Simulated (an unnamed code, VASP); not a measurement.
# Cross-check of TiS2 between VASP and the unnamed code

One calculation is typed for both programs; each brings its own data sets. How far apart do they land? The cell is taken from a series of runs on this material, whose earlier steps may have relaxed, scaled, displaced or heated it; both programs get it as it stands.

Program: the unnamed code. Level of theory: plane waves, with VASP 6.6.1 beside it; PBE with D3(BJ). Results are calculated unless marked as measured.

### 1. The starting structure

It takes space group P-3m1 (No. 164, trigonal). The conventional cell has a = 3.354 Å, b = 3.354 Å, c = 5.489 Å, α = 90.00°, β = 90.00°, γ = 120.00°. S has 3 Ti at 2.41 Å nearest. Nearest to Ti lie 6 S at 2.41 Å. Farther neighbours and most contacts between anions are not listed.

### 2. The unnamed code: zone-centre phonons, PBE with D3(BJ)

The unnamed code runs on its PAW soft_1 files.

Second derivatives magnify differences that forces hide, and they need a tight electronic threshold.

input.yaml

```yaml
crystal:
  lattice:
    - [3.3540247784, 0.0, 0.0]
    - [-1.6770123892, 2.904670663, 0.0]
    - [0.0, 0.0, 5.4892350819]
  atoms:
    - { symbol: S, position: [0.3333333333, 0.6666666667, 0.2602979926] }
    - { symbol: S, position: [0.6666666667, 0.3333333333, 0.7397020074] }
    - { symbol: Ti, position: [0.0, 0.0, 0.0] }
kpoints:
  mp_grid: { grid: [15, 15, 8] }
hamiltonian:
  xc: pbe
  dispersion: d3bj
  pseudopotentials: { kind: paw, paw: { folder: soft_1 } }
scf:
  occupations: { method: methfessel_paxton, width: 0.2 }
output:
  eigenvalues: true
phonons:
  method: dfpt
```

The run is started by

```bash
dft run input.yaml --threads 4 --pin off --max-ram 10240MiB --backend cpu --events-out ev --progress --plain --runs-dir out
```

Numbers of over 12 decimals in the logs are rounded to 6 here.

Log:

```text
Engine: dft, x86_64-unknown-linux-gnu
Pseudopotentials: kind: paw
Pseudopotential: S, paw, valence charge 6, recommended cutoff 420 eV (normal), soft_1/S.paw
Pseudopotential: Ti, paw, valence charge 12, recommended cutoff 420 eV (normal), soft_1/Ti.paw
Functional definition: PBE
  parameter kappa = 0.804
  parameter beta = 0.066725
  exchange = pbe_x(kappa = kappa, mu = beta*pi^2/3)
  correlation = pbe_c(beta = beta)
Crystal: 3 atoms, lattice volume = 53.478 Å³
Basis set: ecut = 420 eV, 1087 PW (Γ), exchange–correlation on 48×48×80 points (8 copies of the dense FFT grid, shifted against one another)
Bands: 16, of which v1, the nominal top of the filled ones, is band 12 counted from 1 (11 counted from 0)
Symmetry: 12 space group operations
k-points: 488 of 1800 (irreducible under 2 space group operations, time reversal used)
Non-local potential: S, projectors of the file, l = 0: 2, l = 1: 2, l = 2: 1
Non-local potential: Ti, projectors of the file, l = 0: 3, l = 1: 2, l = 2: 3, l = 3: 1
PAW form: soft (Blöchl's): semilocal exchange-correlation on the pseudo side does not see the compensation charge
PAW one-centre angular grid: S, 110 points (default); XC on 64 Gauss nodes
PAW one-centre angular grid: Ti, 590 points (default); XC on 64 Gauss nodes
Initial density: superposition of atomic densities (chi_scale 0.1, normalization cell, long waves kept (reshape's long-wave potential 0.05 eV rms))
Initial wavefunctions: pseudopotential atomic-orbital guess
Functional: x = pbe(κ = 0.804, μ = 0.219515), c = pbe(β = 0.066725)
SCF iter   1: F=—  HF=-4310.635010 eV  |F-HF|=—  |Δ(HF+E_count)|=         —  Δρ=9.37e-2  dr2=1.45e1  ethr=3.10e-3  ⟨swp⟩=5.5  Hψ=42020  notcnv=0
preconditioner: auto → Kerker (q_TF=auto, 2.387 Å⁻¹)  [metal: Δε(μ)=0.014 eV  Ē_g=6.560 eV  σ=0.200 eV  W_gap=0.06  n_scr=10 (ndim 8)  ℏωp=20.3 eV  f_vac=0.000  D(μ)=1.34/eV (n_scr^D=2)]
SCF iter   2: F=—  HF=-4309.503074 eV  |F-HF|=—  |Δ(HF+E_count)|=    1.13e0  S|Δr|=    0.00e0  Δρ=4.85e-2  dr2=4.77e0  ethr=3.10e-3  ⟨swp⟩=2.7  Hψ=14040  notcnv=0  defer=1
SCF iter   3: F=—  HF=-4308.861369 eV  |F-HF|=—  |Δ(HF+E_count)|=   6.42e-1  S|Δr|=    0.00e0  Δρ=9.90e-3  dr2=1.68e-1  ethr=3.10e-3  ⟨swp⟩=3.1  Hψ=13764  notcnv=0
SCF iter   4: F=—  HF=-4308.839776 eV  |F-HF|=—  |Δ(HF+E_count)|=   2.16e-2  S|Δr|=    0.00e0  Δρ=3.76e-3  dr2=1.16e-2  ethr=6.99e-4  ⟨swp⟩=1.5  Hψ=11472  notcnv=0
SCF iter   5: F=—  HF=-4308.841120 eV  |F-HF|=—  |Δ(HF+E_count)|=   1.34e-3  S|Δr|=    0.00e0  Δρ=1.50e-3  dr2=1.71e-3  ethr=4.84e-5  ⟨swp⟩=2.0  Hψ=10701  notcnv=0
SCF iter   6: F=—  HF=-4308.841601 eV  |F-HF|=—  |Δ(HF+E_count)|=   4.81e-4  S|Δr|=    0.00e0  Δρ=4.34e-4  dr2=1.36e-4  ethr=7.15e-6  ⟨swp⟩=2.0  Hψ=10631  notcnv=0
SCF iter   7: F=—  HF=-4308.841635 eV  |F-HF|=—  |Δ(HF+E_count)|=   3.42e-5  S|Δr|=    0.00e0  Δρ=8.95e-5  dr2=6.33e-6  ethr=5.67e-7  ⟨swp⟩=2.4  Hψ=12634  notcnv=0
SCF iter   8: F=—  HF=-4308.841639 eV  |F-HF|=—  |Δ(HF+E_count)|=   3.20e-6  S|Δr|=    0.00e0  Δρ=2.12e-5  dr2=3.03e-7  ethr=2.64e-8  ⟨swp⟩=2.2  Hψ=11482  notcnv=0
SCF iter   9: F=—  HF=-4308.841639 eV  |F-HF|=—  |Δ(HF+E_count)|=   5.18e-7  S|Δr|=    0.00e0  Δρ=8.16e-6  dr2=5.07e-8  ethr=1.26e-9  ⟨swp⟩=2.1  Hψ=11543  notcnv=0
SCF iter  10: F=—  HF=-4308.841639 eV  |F-HF|=—  |Δ(HF+E_count)|=   1.40e-9  S|Δr|=    0.00e0  Δρ=8.63e-7  dr2=3.84e-10  ethr=2.11e-10  ⟨swp⟩=2.4  Hψ=11314  notcnv=0
SCF iter  11: F=—  HF=-4308.841639 eV  |F-HF|=—  |Δ(HF+E_count)|=  5.39e-10  S|Δr|=    0.00e0  Δρ=2.54e-7  dr2=3.69e-11  ethr=1.60e-12  ⟨swp⟩=2.4  Hψ=14028  notcnv=0
SCF iter  12: F=-4308.841639 eV  HF=-4308.841639 eV  |F-HF|=1.82e-12  |Δ(HF+E_count)|=  4.09e-11  S|Δr|=    0.00e0  Δρ=5.96e-8  dr2=2.18e-12  ethr=1.00e-12  ⟨swp⟩=7.2  Hψ=37158  notcnv=0
the search or the solves at the SCF's close seem to have found levels that the self-consistency loop had missed (the run counts 7). By its estimate they hold under 1e-12 electrons; where the run keeps them, the occupations were computed again with them
SCF 1 converged in 12 iterations: F = -4308.841639 eV  dr2 = 2.18e-12
  greatest PAW one-centre occupation: 0.999 electrons in one spin orbital (limit 2), on the Ti atom at site 2 (counted from 0), in its partial waves of l = 0
DFPT response loops at Γ: preconditioner auto → Kerker (q_TF=auto, 2.387 Å⁻¹) (partly filled bands, converged f_vac=0.002); β = 1.00, the filter's whole step (`scf.mixing.beta` (0.50) is not read by the response loops under this deck's `scf.mixing.preconditioner`; to damp them name `kerker` or `kerker_dos`, under which they read `scf.mixing.beta`, and type it under 1.00, their step now; both keys bind the ground state too); Broyden in place of MSR1
SCF converged after 12 iterations
Stability not checked: this state was not tested for a lower state beside it, because cold or Methfessel-Paxton smearing, or corrected tetrahedra, fill the levels in a way that the test cannot read (fill_not_monotonic; see scf.lower_state_search)
Free energy (F): -4308.841639 eV
Harris-Foulkes:  -4308.841639 eV  (|F-HF|=1.82e-12)
Internal energy: -4308.843904 eV  (E = F + TS)
E sigma→0 (E₀):  -4308.842205 eV
Entropy (-TS):   0.002265 eV (0.755 meV/atom)
Fermi energy:    8.782066 eV
--- Per-component energies (eV) ---
  E_band       = -192.257760
  E_kinetic    = 492.079970
  E_local      = -1525.988201  (includes V_loc(G=0)·N_el)
  E_nonlocal   = 128.292353
  E_hartree    = 608.350991
  E_xc         = -295.069376
  E_vxc        = -312.367152  (∫ρ·V_xc dr)
  E_paw        = -2258.008463  (= ΣΔE_a)
  E_vpaw       = -190.976633  (= ΣTr[D̂ρ^β])
  E_aug_tail   = -0.000072  (compensation charges beyond the density's cutoff)
  E_ewald      = -1457.258830
  E_disp       = -1.242275  (pairwise vdW)
  E_smearing   = 0.002265  (= −TS)
  E_closure    = 0.000000  (closes the sum)
  Σ components = -4308.841639   (vs F -4308.841639, Δ=0.00e0)
--- Band table (eV; the first three rows and the last of 488) ---
  k-point 0: bands = [... 8 lower, 5.9943, 8.9600, 8.9600, 9.0003, 9.3335, 9.3335, 9.6622, 12.2505]
  k-point 1: bands = [... 8 lower, 6.0043, 8.4901, 8.9160, 8.9160, 9.3303, 9.3303, 9.9430, 12.3178]
  k-point 2: bands = [... 8 lower, 6.0289, 7.6043, 8.8153, 8.8153, 9.3207, 9.3207, 10.2181, 12.4800]
  k-point 487: bands = [... 8 lower, 5.3523, 5.6952, 6.1325, 6.9357, 9.8117, 10.4632, 10.7152, 11.7918]
--- Phonons (Γ-DFPT): 4 representative perturbations + reference, on 488 of 1800 k-points (Σ response iterations 12) ---
  k mesh reduced under 2 symmetry operations, with k and −k counted as one. Each operation leaves every solved perturbation unchanged. A smaller set is not used because it would not reduce the number of displacements times k-points to solve
  ASR residual: 3.869e-5 → 0.000e0 eV/Å²; symmetrization residual: 6.484e-6 eV/Å²
  pairwise dispersion correction: d3bj (s6 = 1.0, s8 = 0.7875, a1 = 0.4289, a2_bohr = 4.4407), with the weights of each atom's references fixed at the reference crystal's, and the forces and stress that the weights' published response gives there kept as a pressure on the atom's counted neighbours (hamiltonian.dispersion)
  ASR residual per site (eV/Å²): 3.87e-5 3.87e-5 3.06e-6
  Γ frequencies (cm⁻¹): 0.00 0.00 0.00 172.44 172.44 244.12 244.12 344.33 383.67
  non-analytic LO–TO correction: not included (Born effective charges unavailable; polar crystals: no LO–TO splitting at Γ)
```

The job ended after 40 s (4 threads of Intel Xeon at 2.70GHz, shared host; peak memory 1.5 GiB).

Reading the cycles: dr2 is the Hartree energy of the density residual (eV), the measure of convergence; HF is the Harris–Foulkes estimate of the energy, which meets the free energy F at convergence.

(Continued in part 2 of 2.)

[Lines on the potential files, build, host, timing and source positions are cut from VASP's logs without a mark.]

[Logs are printed without paths, hosts, clocks, repeated set-up lines and the standing remarks that a program may print on its own settings, such as how far it seeks lower states.]

[Hosts, paths, dates, database ids (printed as entryN), source tags and the programs' standing remarks are cut or masked in the printed files.]

[VASP runs that did not converge can be left out without a line of their own.]
